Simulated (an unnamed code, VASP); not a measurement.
**GaP: VASP beside the unnamed code**

Aim: how closely do two programs agree when they are given the same cell, functional and k mesh? The cell is taken from a series of runs on this material, whose earlier steps may have relaxed, scaled, displaced or heated it; both programs get it as it stands.

Calculated with the unnamed code; plane waves, with VASP 6.6.1 beside it; PBE.

## (1) Starting point

The structure is tetragonal, space group I-4m2 (No. 119). The conventional cell has a = 3.738 Å, b = 3.738 Å, c = 5.689 Å, α = 90.00°, β = 90.00°, γ = 90.00°. Nearest to P lie 4 Ga at 2.35 Å. Nearest to Ga lie 4 P at 2.35 Å. Farther neighbours are not listed.

## (2) the unnamed code: zone-centre phonons, PBE

The unnamed code runs on its PAW soft_1 files.

Second derivatives magnify differences that forces hide, and they need a tight electronic threshold.

The input, input.yaml:

```yaml
crystal:
  lattice:
    - [0.0, 2.6431295345, 2.8444779769]
    - [2.6431295345, 0.0, 2.8444779769]
    - [2.6431295345, 2.6431295345, 0.0]
  atoms:
    - { symbol: P, position: [0.75, 0.75, 0.75] }
    - { symbol: Ga, position: [0.0, 0.0, 0.0] }
kpoints:
  mp_grid: { grid: [12, 12, 12] }
hamiltonian:
  xc: pbe
  pseudopotentials: { kind: paw, paw: { folder: soft_1 } }
scf:
  occupations: { method: fixed }
output:
  eigenvalues: true
phonons:
  method: dfpt
  dielectric: true
  rigid_motions: translations
```

Command:

```console
$ dft run input.yaml --threads 4 --pin off --max-ram 10240MiB --backend cpu --events-out ev --progress --plain --runs-dir out
```

Numbers of over 12 decimals in the logs are rounded to 6 here.

The program printed:

```text
Engine: dft, aarch64-unknown-linux-gnu
Pseudopotentials: kind: paw
Pseudopotential: P, paw, valence charge 5, recommended cutoff 420 eV (normal), soft_1/P.paw
Pseudopotential: Ga, paw, valence charge 13, recommended cutoff 420 eV (normal), soft_1/Ga.paw
Functional definition: PBE
  parameter kappa = 0.804
  parameter beta = 0.066725
  exchange = pbe_x(kappa = kappa, mu = beta*pi^2/3)
  correlation = pbe_c(beta = beta)
Crystal: 2 atoms, lattice volume = 39.744 Å³
Basis set: ecut = 420 eV, 781 PW (Γ), exchange–correlation on 54×54×54 points (8 copies of the dense FFT grid, shifted against one another)
Bands: 13, of which v1, the nominal top of the filled ones, is band 9 counted from 1 (8 counted from 0)
Symmetry: 8 space group operations
k-points: 868 of 1728 (irreducible under 1 space group operation, time reversal used)
Non-local potential: P, projectors of the file, l = 0: 2, l = 1: 2, l = 2: 1
Non-local potential: Ga, projectors of the file, l = 0: 2, l = 1: 2, l = 2: 3, l = 3: 1
PAW form: soft (Blöchl's): semilocal exchange-correlation on the pseudo side does not see the compensation charge
PAW one-centre angular grid: P, 110 points (default); XC on 64 Gauss nodes
PAW one-centre angular grid: Ga, 590 points (default); XC on 64 Gauss nodes
Initial density: superposition of atomic densities (chi_scale 0.1, normalization cell, long waves kept (reshape's long-wave potential 0.00 eV rms))
Initial wavefunctions: pseudopotential atomic-orbital guess
Functional: x = pbe(κ = 0.804, μ = 0.219515), c = pbe(β = 0.066725)
SCF iter   1: F=—  HF=-4539.657952 eV  |F-HF|=—  |Δ(HF+E_count)|=         —  Δρ=4.71e-2  dr2=7.15e-1  ethr=3.10e-3  ⟨swp⟩=5.0  Hψ=60764  notcnv=0  defer=1718
preconditioner: auto → none  [insulator: Δε(μ)=1.580 eV  Ē_g=15.400 eV  n_scr=14 (ndim 8)  ℏωp=25.0 eV  f_vac=0.000  ε∞_Penn≈3.6]
SCF iter   2: F=—  HF=-4539.510771 eV  |F-HF|=—  |Δ(HF+E_count)|=   1.47e-1  Δρ=2.18e-2  dr2=1.02e-1  ethr=3.10e-3  ⟨swp⟩=2.1  Hψ=21129  notcnv=0  defer=1644
SCF iter   3: F=—  HF=-4539.507400 eV  |F-HF|=—  |Δ(HF+E_count)|=   3.37e-3  Δρ=5.68e-3  dr2=1.18e-2  ethr=5.66e-4  ⟨swp⟩=3.0  Hψ=20833  notcnv=0  defer=1735
SCF iter   4: F=—  HF=-4539.504453 eV  |F-HF|=—  |Δ(HF+E_count)|=   2.95e-3  Δρ=2.29e-3  dr2=8.51e-4  ethr=6.56e-5  ⟨swp⟩=2.4  Hψ=21200  notcnv=0  defer=1735
SCF iter   5: F=—  HF=-4539.504026 eV  |F-HF|=—  |Δ(HF+E_count)|=   4.28e-4  Δρ=4.66e-4  dr2=3.48e-5  ethr=4.73e-6  ⟨swp⟩=2.0  Hψ=20839  notcnv=0  defer=1735
SCF iter   6: F=—  HF=-4539.504044 eV  |F-HF|=—  |Δ(HF+E_count)|=   1.82e-5  Δρ=4.12e-5  dr2=2.91e-7  ethr=1.93e-7  ⟨swp⟩=2.5  Hψ=17351  notcnv=0  defer=926
SCF iter   7: F=—  HF=-4539.504044 eV  |F-HF|=—  |Δ(HF+E_count)|=   1.71e-7  Δρ=5.32e-6  dr2=8.46e-9  ethr=1.62e-9  ⟨swp⟩=2.0  Hψ=19088  notcnv=0  defer=40
SCF iter   8: F=-4539.504044 eV  HF=-4539.504044 eV  |F-HF|=3.37e-11  |Δ(HF+E_count)|=   1.83e-8  Δρ=2.88e-7  dr2=2.58e-11  ethr=1.00e-12  ⟨swp⟩=8.1  Hψ=90046  notcnv=0
SCF 1 converged in 8 iterations: F = -4539.504044 eV  dr2 = 2.58e-11
  greatest PAW one-centre occupation: 0.994 electrons in one spin orbital (limit 2), on the Ga atom at site 1 (counted from 0), in its partial waves of l = 2
NSCF: frozen V_eff on 3 k-points
DFPT response loops at Γ: preconditioner auto → none (the input reference at scf.mixing.eps_inf says where Resta's filter doesn't serve); β = 0.50; Broyden in place of MSR1
── the response to a field inside a basis, on 12×12×12 k-points: an SCF that follows is theirs, and a resumed run solves both again ──
Bands: 10, of which v1, the nominal top of the filled ones, is band 9 counted from 1 (8 counted from 0)
k-points: 468 of 1728 (irreducible under 2 space group operations, time reversal used)
Initial density: handed on by an earlier stage of this run
Initial wavefunctions: pseudopotential atomic-orbital guess (no wavefunctions were taken with the density)
Eigensolver: Dense (468 Hₖ)
SCF iter   1: F=—  HF=-4539.503566 eV  |F-HF|=—  |Δ(HF+E_count)|=         —  Δρ=2.14e-4  dr2=6.94e-6  ethr=1.00e-1
preconditioner: auto → none  [insulator: Δε(μ)=1.301 eV  Ē_g=13.209 eV  n_scr=14 (ndim 8)  ℏωp=25.0 eV  f_vac=0.006  ε∞_Penn≈4.6]
SCF iter   2: F=—  HF=-4539.503565 eV  |F-HF|=—  |Δ(HF+E_count)|=   7.84e-7  Δρ=1.65e-4  dr2=4.39e-6  ethr=3.86e-8
SCF iter   3: F=—  HF=-4539.503566 eV  |F-HF|=—  |Δ(HF+E_count)|=   1.28e-6  Δρ=4.13e-5  dr2=6.78e-7  ethr=2.44e-8
SCF iter   4: F=-4539.503565 eV  HF=-4539.503565 eV  |F-HF|=6.03e-9  |Δ(HF+E_count)|=   8.39e-7  Δρ=6.19e-6  dr2=1.05e-8  ethr=3.77e-9
SCF 1 converged in 4 iterations: F = -4539.503565 eV  dr2 = 1.05e-8
DFPT response loops at Γ: mixed as the last ones told, above
WARN: field response: ε∞ stands inside a basis, on 12×12×12 points; the force constants stand on the 12×12×12 k-mesh, whose period is 12.60 times the interband length at k = (0.0000, 0.0000, 0.0000), direct gap 1.776 eV, under 14: take them and everything formed from them as unconverged, and compare with a denser kpoints.mp_grid
SCF converged after 8 iterations
Free energy (F): -4539.504044 eV
Harris-Foulkes:  -4539.504044 eV  (|F-HF|=3.37e-11)
Internal energy: -4539.504044 eV  (E = F + TS)
E sigma→0 (E₀):  -4539.504044 eV
Fermi energy:    7.462919 eV
--- Per-component energies (eV) ---
  E_band       = -54.986256
  E_kinetic    = 181.388678
  E_local      = -1662.055717  (includes V_loc(G=0)·N_el)
  E_nonlocal   = -60.025848
  E_hartree    = 1009.459294
  E_xc         = -136.628615
  E_vxc        = -117.541493  (∫ρ·V_xc dr)
  E_paw        = -2550.218281  (= ΣΔE_a)
  E_vpaw       = -415.670243  (= ΣTr[D̂ρ^β])
  E_aug_tail   = -0.000213  (compensation charges beyond the density's cutoff)
  E_ewald      = -1321.423342
  E_smearing   = -0.000000  (= −TS)
  E_closure    = -0.000000  (closes the sum)
  Σ components = -4539.504044   (vs F -4539.504044, Δ=0.00e0)
--- Band table (eV; the first three rows and the last of 868) ---
  k-point 0: bands = [... 5 lower, -5.3133, 6.9913, 7.4629, 7.4629, 9.2394, 11.1728, 11.1728, 11.3288]
  k-point 1: bands = [... 5 lower, -5.2202, 6.3569, 7.0727, 7.3654, 9.7155, 11.2678, 11.3494, 11.5974]
  k-point 2: bands = [... 5 lower, -4.9478, 4.8976, 6.7311, 7.1362, 9.7626, 11.7006, 11.7675, 12.4753]
  k-point 867: bands = [... 5 lower, -3.1829, 0.5807, 5.8458, 6.4941, 8.9090, 11.8930, 12.3171, 15.6715]
--- Phonons (Γ-DFPT): 4 representative perturbations + reference, on 868 of 1728 k-points (Σ response iterations 12) ---
  k mesh reduced under 1 symmetry operation, with k and −k counted as one. Each operation leaves every solved perturbation unchanged. A smaller set is not considered because the run solves the response to a homogeneous field
  ASR residual: 1.485e-4 → 0.000e0 eV/Å²; symmetrization residual: 3.494e-6 eV/Å²
  ASR residual per site (eV/Å²): 1.31e-4 1.48e-4
  Γ frequencies (cm⁻¹): 0.00 0.00 0.00 361.41 361.41 366.63
  ε∞ (high-frequency dielectric tensor):
       10.173551     0.000000     0.000000
        0.000000    10.173551     0.000000
        0.000000     0.000000    10.918317
  ε⁰ (static dielectric tensor: ions relaxed, cell fixed):
       11.994859     0.000000     0.000000
        0.000000    11.994859     0.000000
        0.000000     0.000000    13.292268
  ε⁰ − ε∞ (ionic part):
        1.821308    -0.000000     0.000000
       -0.000000     1.821308     0.000000
        0.000000     0.000000     2.373952
  softest optical mode at Γ: 361.41 cm⁻¹; the repairs (sum rule, projections) moved no ω² at Γ by more than (1.16 cm⁻¹)²
  Born effective charges Z* (e; rows j = field, columns β = displacement):
    site 0:
        -2.02996    0.00000   -0.00000
         0.00000   -2.02996   -0.00000
         0.00000   -0.00000   -2.35109
    site 1:
         2.02996   -0.00000    0.00000
         0.00000    2.02996    0.00000
         0.00000    0.00000    2.35109
  Z* charge neutrality: 1.966e-3 e pre-enforcement
  solved inside a basis spanned on kpoints, on 12×12×12 k-points, its susceptibility summed on 16×16×16: ε∞ is read to err by 3.2e-2, Z* by 1.5e-2 e (field_mesh: kpoints solves on kpoints); Z* is corrected for what the basis lacks
  optical modes at Γ without the LO–TO term, one row a degenerate level:
      ω (cm⁻¹)  modes    IR ((D/Å)²/amu)
        361.41      2             8.8657
        366.63      1             5.9463
  optical modes at Γ + LO–TO along q̂ = [1.0000, 0.0000, 0.0000]:
      ω (cm⁻¹)  modes    IR ((D/Å)²/amu)
        361.41      1             4.4328
        366.63      1             5.9463
        392.42      1             4.4328
  optical modes at Γ + LO–TO along q̂ = [0.0000, 1.0000, 0.0000]:
      ω (cm⁻¹)  modes    IR ((D/Å)²/amu)
        361.41      1             4.4328
        366.63      1             5.9463
        392.42      1             4.4328
  optical modes at Γ + LO–TO along q̂ = [0.0000, 0.0000, 1.0000]:
      ω (cm⁻¹)  modes    IR ((D/Å)²/amu)
        361.41      2             8.8657
        404.53      1             5.9463
```

The job ended after 1.9 min (4 threads of Arm Neoverse V1, shared host; peak memory 1.8 GiB).

The column dr2 measures how far the density is from self-consistency, as an energy; F and HF (Harris–Foulkes) agree once it is small.

(Part 1 of 2 ends here.)

[Lines on the potential files, build, host, timing and source positions are cut from VASP's logs without a mark.]

[Logs are printed without paths, hosts, clocks, repeated set-up lines and the standing remarks that a program may print on its own settings, such as how far it seeks lower states.]

[Hosts, paths, dates, database ids (printed as entryN), source tags and the programs' standing remarks are cut or masked in the printed files.]

[VASP runs that did not converge can be left out without a line of their own.]
